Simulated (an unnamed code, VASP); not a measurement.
# Cross-check of ZrO2 between VASP and the unnamed code, part 3 of 3

One calculation is typed for both programs; each brings its own data sets. How far apart do they land? The cell is taken from a series of runs on this material, whose earlier steps may have relaxed, scaled, displaced or heated it; both programs get it as it stands.

VASP 6.6.1 and the unnamed code.

So far: The starting structure; VASP: zone-centre phonons, LDA.

### 3. The unnamed code: zone-centre phonons, LDA

Level of this step: the unnamed code beside VASP: Kohn-Sham DFT, plane waves, LDA (unnamed code).

The unnamed code runs on its PAW soft_1 files.

The same cell, functional (in two slightly different forms) and mesh now go to the unnamed code, which takes its cutoff from its data sets.

input.yaml

```yaml
crystal:
  lattice:
    - [3.5177901422, 0.0, 0.0]
    - [0.0, 3.5177901422, 0.0]
    - [0.0, 0.0, 5.0202346947]
  atoms:
    - { symbol: O, position: [0.0, 0.5, 0.2165635694] }
    - { symbol: O, position: [0.0, 0.5, 0.7165635694] }
    - { symbol: O, position: [0.5, 0.0, 0.2834364306] }
    - { symbol: O, position: [0.5, 0.0, 0.7834364306] }
    - { symbol: Zr, position: [0.0, 0.0, 0.0] }
    - { symbol: Zr, position: [0.5, 0.5, 0.5] }
kpoints:
  mp_grid: { grid: [8, 8, 6] }
hamiltonian:
  xc: lda
  pseudopotentials: { kind: paw, paw: { folder: soft_1 }, xc_functional: pbe }
scf:
  occupations: { method: fixed }
output:
  eigenvalues: true
phonons:
  method: dfpt
  dielectric: true
  rigid_motions: translations
```

The run is started by

```sh
$ dft run input.yaml --threads 8 --pin off --max-ram 16384MiB --backend cpu --events-out ev --progress --plain --runs-dir out
```

Numbers of over 12 decimals in the logs are rounded to 6 here.

What it wrote:

```text
Engine: dft, aarch64-unknown-linux-gnu
Pseudopotentials: kind: paw
Pseudopotential: O, paw, valence charge 6, recommended cutoff 420 eV (normal), soft_1/O.paw
Pseudopotential: Zr, paw, valence charge 12, recommended cutoff 420 eV (normal), soft_1/Zr.paw
Functional definition: SPW92
  exchange = slater_x
  correlation = pw_c
Crystal: 6 atoms, lattice volume = 62.125 Å³
Basis set: ecut = 420 eV, 1229 PW (Γ), exchange–correlation on 48×48×72 points (8 copies of the dense FFT grid, shifted against one another)
Bands: 30, of which v1, the nominal top of the filled ones, is band 24 counted from 1 (23 counted from 0)
Symmetry: 16 space group operations
k-points: 196 of 384 (irreducible under 1 space group operation, time reversal used)
Non-local potential: O, projectors of the file, l = 0: 2, l = 1: 2, l = 2: 1
Non-local potential: Zr, projectors of the file, l = 0: 3, l = 1: 2, l = 2: 2, l = 3: 1
PAW form: soft (Blöchl's): semilocal exchange-correlation on the pseudo side does not see the compensation charge
PAW frozen core: O, regenerated for the run's functional, and the local potential with it (the file was generated under x = pbe(κ = 0.804, μ = 0.219515), c = pbe(β = 0.066725))
PAW frozen core: Zr, regenerated for the run's functional, and the local potential with it (the file was generated under x = pbe(κ = 0.804, μ = 0.219515), c = pbe(β = 0.066725))
PAW one-centre angular grid: O, 110 points (default); XC on 64 Gauss nodes
PAW one-centre angular grid: Zr, 590 points (default); XC on 64 Gauss nodes
Initial density: superposition of atomic densities (chi_scale 0.1, normalization cell, long waves kept (reshape's long-wave potential 0.00 eV rms))
Initial wavefunctions: pseudopotential atomic-orbital guess
Functional: x = slater, c = lda
SCF iter   1: F=—  HF=-10387.594158 eV  |F-HF|=—  |Δ(HF+E_count)|=         —  Δρ=5.98e-2  dr2=2.01e0  ethr=3.10e-3  ⟨swp⟩=4.1  Hψ=21949  notcnv=0  defer=420
preconditioner: auto → Resta (q_TF=auto, 2.613 Å⁻¹)  ε∞=4.3  [insulator: Δε(μ)=4.273 eV  Ē_g=17.225 eV  n_scr=20 (ndim 8)  ℏωp=31.3 eV  f_vac=0.000  ε∞_Penn≈4.3]
SCF iter   2: F=—  HF=-10387.305265 eV  |F-HF|=—  |Δ(HF+E_count)|=   2.89e-1  Δρ=3.37e-2  dr2=5.32e-1  ethr=3.10e-3  ⟨swp⟩=2.7  Hψ=10593  notcnv=0  defer=628
SCF iter   3: F=—  HF=-10387.209118 eV  |F-HF|=—  |Δ(HF+E_count)|=   9.61e-2  Δρ=1.38e-2  dr2=1.41e-1  ethr=1.11e-3  ⟨swp⟩=2.1  Hψ=8670  notcnv=0  defer=590
SCF iter   4: F=—  HF=-10387.178163 eV  |F-HF|=—  |Δ(HF+E_count)|=   3.10e-2  Δρ=3.27e-3  dr2=5.37e-3  ethr=2.93e-4  ⟨swp⟩=2.0  Hψ=9018  notcnv=0  defer=779
SCF iter   5: F=—  HF=-10387.178959 eV  |F-HF|=—  |Δ(HF+E_count)|=   7.97e-4  Δρ=4.27e-4  dr2=1.11e-4  ethr=1.12e-5  ⟨swp⟩=2.3  Hψ=6931  notcnv=0  defer=784
SCF iter   6: F=—  HF=-10387.179014 eV  |F-HF|=—  |Δ(HF+E_count)|=   5.48e-5  Δρ=8.10e-5  dr2=1.93e-6  ethr=2.30e-7  ⟨swp⟩=2.4  Hψ=10261  notcnv=0  defer=396
SCF iter   7: F=—  HF=-10387.179015 eV  |F-HF|=—  |Δ(HF+E_count)|=   6.14e-7  Δρ=9.16e-6  dr2=2.99e-8  ethr=4.01e-9  ⟨swp⟩=2.5  Hψ=9852  notcnv=0  defer=392
SCF iter   8: F=—  HF=-10387.179015 eV  |F-HF|=—  |Δ(HF+E_count)|=   1.93e-8  Δρ=1.03e-6  dr2=2.92e-10  ethr=6.23e-11  ⟨swp⟩=2.0  Hψ=8769  notcnv=0  defer=392
SCF iter   9: F=-10387.179015 eV  HF=-10387.179015 eV  |F-HF|=1.82e-12  |Δ(HF+E_count)|=  3.13e-10  Δρ=1.19e-7  dr2=4.11e-12  ethr=1.00e-12  ⟨swp⟩=12.4  Hψ=34383  notcnv=0
SCF 1 converged in 9 iterations: F = -10387.179015 eV  dr2 = 4.11e-12
  greatest PAW one-centre occupation: 0.994 electrons in one spin orbital (limit 2), on the Zr atom at site 5 (counted from 0), in its partial waves of l = 0
DFPT response loops at Γ: preconditioner auto → none (the input reference at scf.mixing.eps_inf says where Resta's filter doesn't serve); β = 0.50; Broyden in place of MSR1
── the response to a field inside a basis, on 8×8×6 k-points: an SCF that follows is theirs, and a resumed run solves both again ──
Bands: 25, of which v1, the nominal top of the filled ones, is band 24 counted from 1 (23 counted from 0)
k-points: 30 of 384
Initial density: handed on by an earlier stage of this run
Initial wavefunctions: pseudopotential atomic-orbital guess (no wavefunctions were taken with the density)
Eigensolver: Dense (30 Hₖ)
SCF iter   1: F=—  HF=-10387.174924 eV  |F-HF|=—  |Δ(HF+E_count)|=         —  Δρ=5.41e-4  dr2=3.28e-5  ethr=1.00e-1
preconditioner: auto → Resta (q_TF=auto, 2.613 Å⁻¹)  ε∞=4.9  [insulator: Δε(μ)=4.161 eV  Ē_g=15.892 eV  n_scr=20 (ndim 8)  ℏωp=31.3 eV  f_vac=0.013  ε∞_Penn≈4.9]
SCF iter   2: F=—  HF=-10387.174913 eV  |F-HF|=—  |Δ(HF+E_count)|=   1.03e-5  Δρ=2.34e-4  dr2=9.26e-6  ethr=6.82e-8
SCF iter   3: F=—  HF=-10387.174911 eV  |F-HF|=—  |Δ(HF+E_count)|=   2.12e-6  Δρ=9.80e-5  dr2=1.04e-6  ethr=1.93e-8
SCF iter   4: F=-10387.174911 eV  HF=-10387.174911 eV  |F-HF|=5.96e-9  |Δ(HF+E_count)|=   2.81e-7  Δρ=4.83e-6  dr2=1.28e-8  ethr=2.17e-9
SCF 1 converged in 4 iterations: F = -10387.174911 eV  dr2 = 1.28e-8
DFPT response loops at Γ: mixed as the last ones told, above
SCF converged after 9 iterations
Free energy (F): -10387.179015 eV
Harris-Foulkes:  -10387.179015 eV  (|F-HF|=1.82e-12)
Internal energy: -10387.179015 eV  (E = F + TS)
E sigma→0 (E₀):  -10387.179015 eV
Fermi energy:    12.271357 eV
--- Per-component energies (eV) ---
  E_band       = -92.164417
  E_kinetic    = 1318.562562
  E_local      = -2150.948346  (includes V_loc(G=0)·N_el)
  E_nonlocal   = 370.321776
  E_hartree    = 739.319622
  E_xc         = -595.770978
  E_vxc        = -736.195134  (∫ρ·V_xc dr)
  E_paw        = -6324.881306  (= ΣΔE_a)
  E_vpaw       = -372.547635  (= ΣTr[D̂ρ^β])
  E_aug_tail   = 0.003093  (compensation charges beyond the density's cutoff)
  E_ewald      = -3744.913925
  E_core_change = 1.128486  (= ΣΔE_core)
  E_smearing   = -0.000000  (= −TS)
  E_closure    = -0.000000  (closes the sum)
  Σ components = -10387.179015   (vs F -10387.179015, Δ=0.00e0)
--- Band table (eV; the first three rows and the last of 196) ---
  k-point 0: bands = [... 20 lower, 11.9978, 12.0459, 12.0459, 12.0803, 16.2021, 16.7113, 16.9321, 17.7221, ... 2 higher]
  k-point 1: bands = [... 20 lower, 11.3132, 11.7349, 12.0734, 12.0734, 16.2859, 16.8338, 17.0788, 17.5958, ... 2 higher]
  k-point 2: bands = [... 20 lower, 11.6814, 11.6814, 12.1241, 12.1241, 16.5250, 17.1240, 17.2739, 17.3219, ... 2 higher]
  k-point 195: bands = [... 20 lower, 10.9260, 10.9260, 12.2714, 12.2714, 17.5831, 17.5831, 17.6927, 17.6927, ... 2 higher]
--- Phonons (Γ-DFPT): 5 representative perturbations + reference, on 196 of 384 k-points (Σ response iterations 16) ---
  k mesh reduced under 1 symmetry operation, with k and −k counted as one. Each operation leaves every solved perturbation unchanged. A smaller set is not considered because the run solves the response to a homogeneous field
  ASR residual: 4.026e-5 → 0.000e0 eV/Å²; symmetrization residual: 1.223e-5 eV/Å²
  ASR residual per site (eV/Å²): 4.03e-5 4.03e-5 4.03e-5 4.03e-5 3.32e-5 3.32e-5
  Γ frequencies (cm⁻¹): 0.00 0.00 0.00 157.13 157.13 201.99 201.99 233.14 345.54 350.96 447.09 447.09 508.94 508.94 621.64 667.67 667.67 699.55
  ε∞ (high-frequency dielectric tensor):
        5.759131     0.000000     0.000000
        0.000000     5.759131     0.000000
        0.000000     0.000000     5.402823
  ε⁰ (static dielectric tensor: ions relaxed, cell fixed):
       35.361058    -0.000000    -0.000000
       -0.000000    35.361058    -0.000000
       -0.000000    -0.000000    21.131938
  ε⁰ − ε∞ (ionic part):
       29.601927    -0.000000    -0.000000
       -0.000000    29.601927    -0.000000
       -0.000000    -0.000000    15.729115
  softest optical mode at Γ: 157.13 cm⁻¹; the repairs (sum rule, projections) moved no ω² at Γ by more than (2.10 cm⁻¹)²
  Born effective charges Z* (e; rows j = field, columns β = displacement):
    site 0:
        -2.32926   -0.00000    0.00000
        -0.00000   -3.41621   -0.00000
         0.00000    0.00000   -2.64973
    site 1:
        -3.41621   -0.00000   -0.00000
        -0.00000   -2.32926    0.00000
        -0.00000    0.00000   -2.64973
    site 2:
        -2.32926   -0.00000    0.00000
        -0.00000   -3.41621    0.00000
        -0.00000    0.00000   -2.64973
    site 3:
        -3.41621   -0.00000    0.00000
        -0.00000   -2.32926   -0.00000
         0.00000   -0.00000   -2.64973
    site 4:
         5.74547    0.00000    0.00000
         0.00000    5.74547   -0.00000
         0.00000    0.00000    5.29946
    site 5:
[...]
Z* charge neutrality: 1.111e-3 e pre-enforcement
  solved inside a basis spanned on kpoints, on 8×8×6 k-points, its susceptibility summed on 12×12×8: ε∞ is read to err by 1.5e-2, Z* by 1.9e-2 e (field_mesh: kpoints solves on kpoints); Z* is corrected for what the basis lacks
  optical modes at Γ without the LO–TO term, one row a degenerate level:
      ω (cm⁻¹)  modes    IR ((D/Å)²/amu)
[...]
optical modes at Γ + LO–TO along q̂ = [1.0000, 0.0000, 0.0000]:
      ω (cm⁻¹)  modes    IR ((D/Å)²/amu)
[...]
optical modes at Γ + LO–TO along q̂ = [0.0000, 1.0000, 0.0000]:
      ω (cm⁻¹)  modes    IR ((D/Å)²/amu)
[...]
optical modes at Γ + LO–TO along q̂ = [0.0000, 0.0000, 1.0000]:
      ω (cm⁻¹)  modes    IR ((D/Å)²/amu)
[...]
233.14      1             0.0000
        350.96      1             0.0000
        447.09      2            77.4541
        508.94      2             0.0000
        621.64      1             0.0000
        667.67      2             0.0000
        683.38      1            54.7035
        699.55      1             0.0000
```

Elapsed: 52 s, on 8 threads of Arm Neoverse V1, shared host; peak memory 1.7 GiB.

### 4. Comparison

Known differences besides the potentials themselves: the two LDA forms differ slightly; fixed occupations in the unnamed code, narrow Gaussian smearing in VASP; VASP's response is taken on the typed mesh, the unnamed code refines its own for the field response alone; the cutoff is 420 eV in the unnamed code and 600 eV in VASP; VASP's log shows a relativistic correction to its local exchange, the unnamed code's none. Total energies have different zeros and are not compared.

Both answers:

```tsv
quantity	unnamed code	VASP	difference
ε∞ xx	5.76	5.77	-0.19 %
ε∞ yy	5.76	5.77	-0.19 %
ε∞ zz	5.40	5.41	-0.14 %
Born charge of O1 (mean of the diagonal) (e)	-2.80	-2.80	0.00
Born charge of Zr5 (mean of the diagonal) (e)	5.60	5.59	0.00
optical mode 1 to 2 (cm⁻¹)	157.1	160.4	-2.07 %
optical mode 3 to 4 (cm⁻¹)	202.0	205.1	-1.50 %
optical mode 5 (cm⁻¹)	233.1	240.1	-2.90 %
optical mode 6 (cm⁻¹)	345.5	351.8	-1.79 %
optical mode 7 (cm⁻¹)	351.0	352.8	-0.51 %
optical mode 8 to 9 (cm⁻¹)	447.1	456.4	-2.04 %
optical mode 10 to 11 (cm⁻¹)	508.9	511.4	-0.47 %
optical mode 12 (cm⁻¹)	621.6	624.9	-0.52 %
optical mode 13 to 14 (cm⁻¹)	667.7	674.2	-0.97 %
optical mode 15 (cm⁻¹)	699.5	701.7	-0.31 %
```

Modes are paired by rising frequency, not by their patterns, so a pair may set unlike modes beside each other; they are those without the splitting of longitudinal modes.

### 5. What came out

```json
{"r.m.s. difference of the optical zone-centre modes, each program's sorted by frequency (zone-centre phonons, LDA)": "5.3 cm⁻¹", "difference in optical mode 5 (zone-centre phonons, LDA)": "-2.9 %"}
```

**Reading.** The r.m.s. difference of the optical zone-centre modes, each program's sorted by frequency is 5.3 cm⁻¹ (zone-centre phonons, LDA). Among the rows given in per cent, the largest difference of the zone-centre phonons, LDA pair is in optical mode 5, -2.9 %. How closely two codes agree says nothing of how well the functional describes the real material.

[Lines on the potential files, build, host, timing and source positions are cut from VASP's logs without a mark.]

[Logs are printed without paths, hosts, clocks, repeated set-up lines and the standing remarks that a program may print on its own settings, such as how far it seeks lower states.]

[Hosts, paths, dates, database ids (printed as entryN), source tags and the programs' standing remarks are cut or masked in the printed files.]

[VASP runs that did not converge can be left out without a line of their own.]
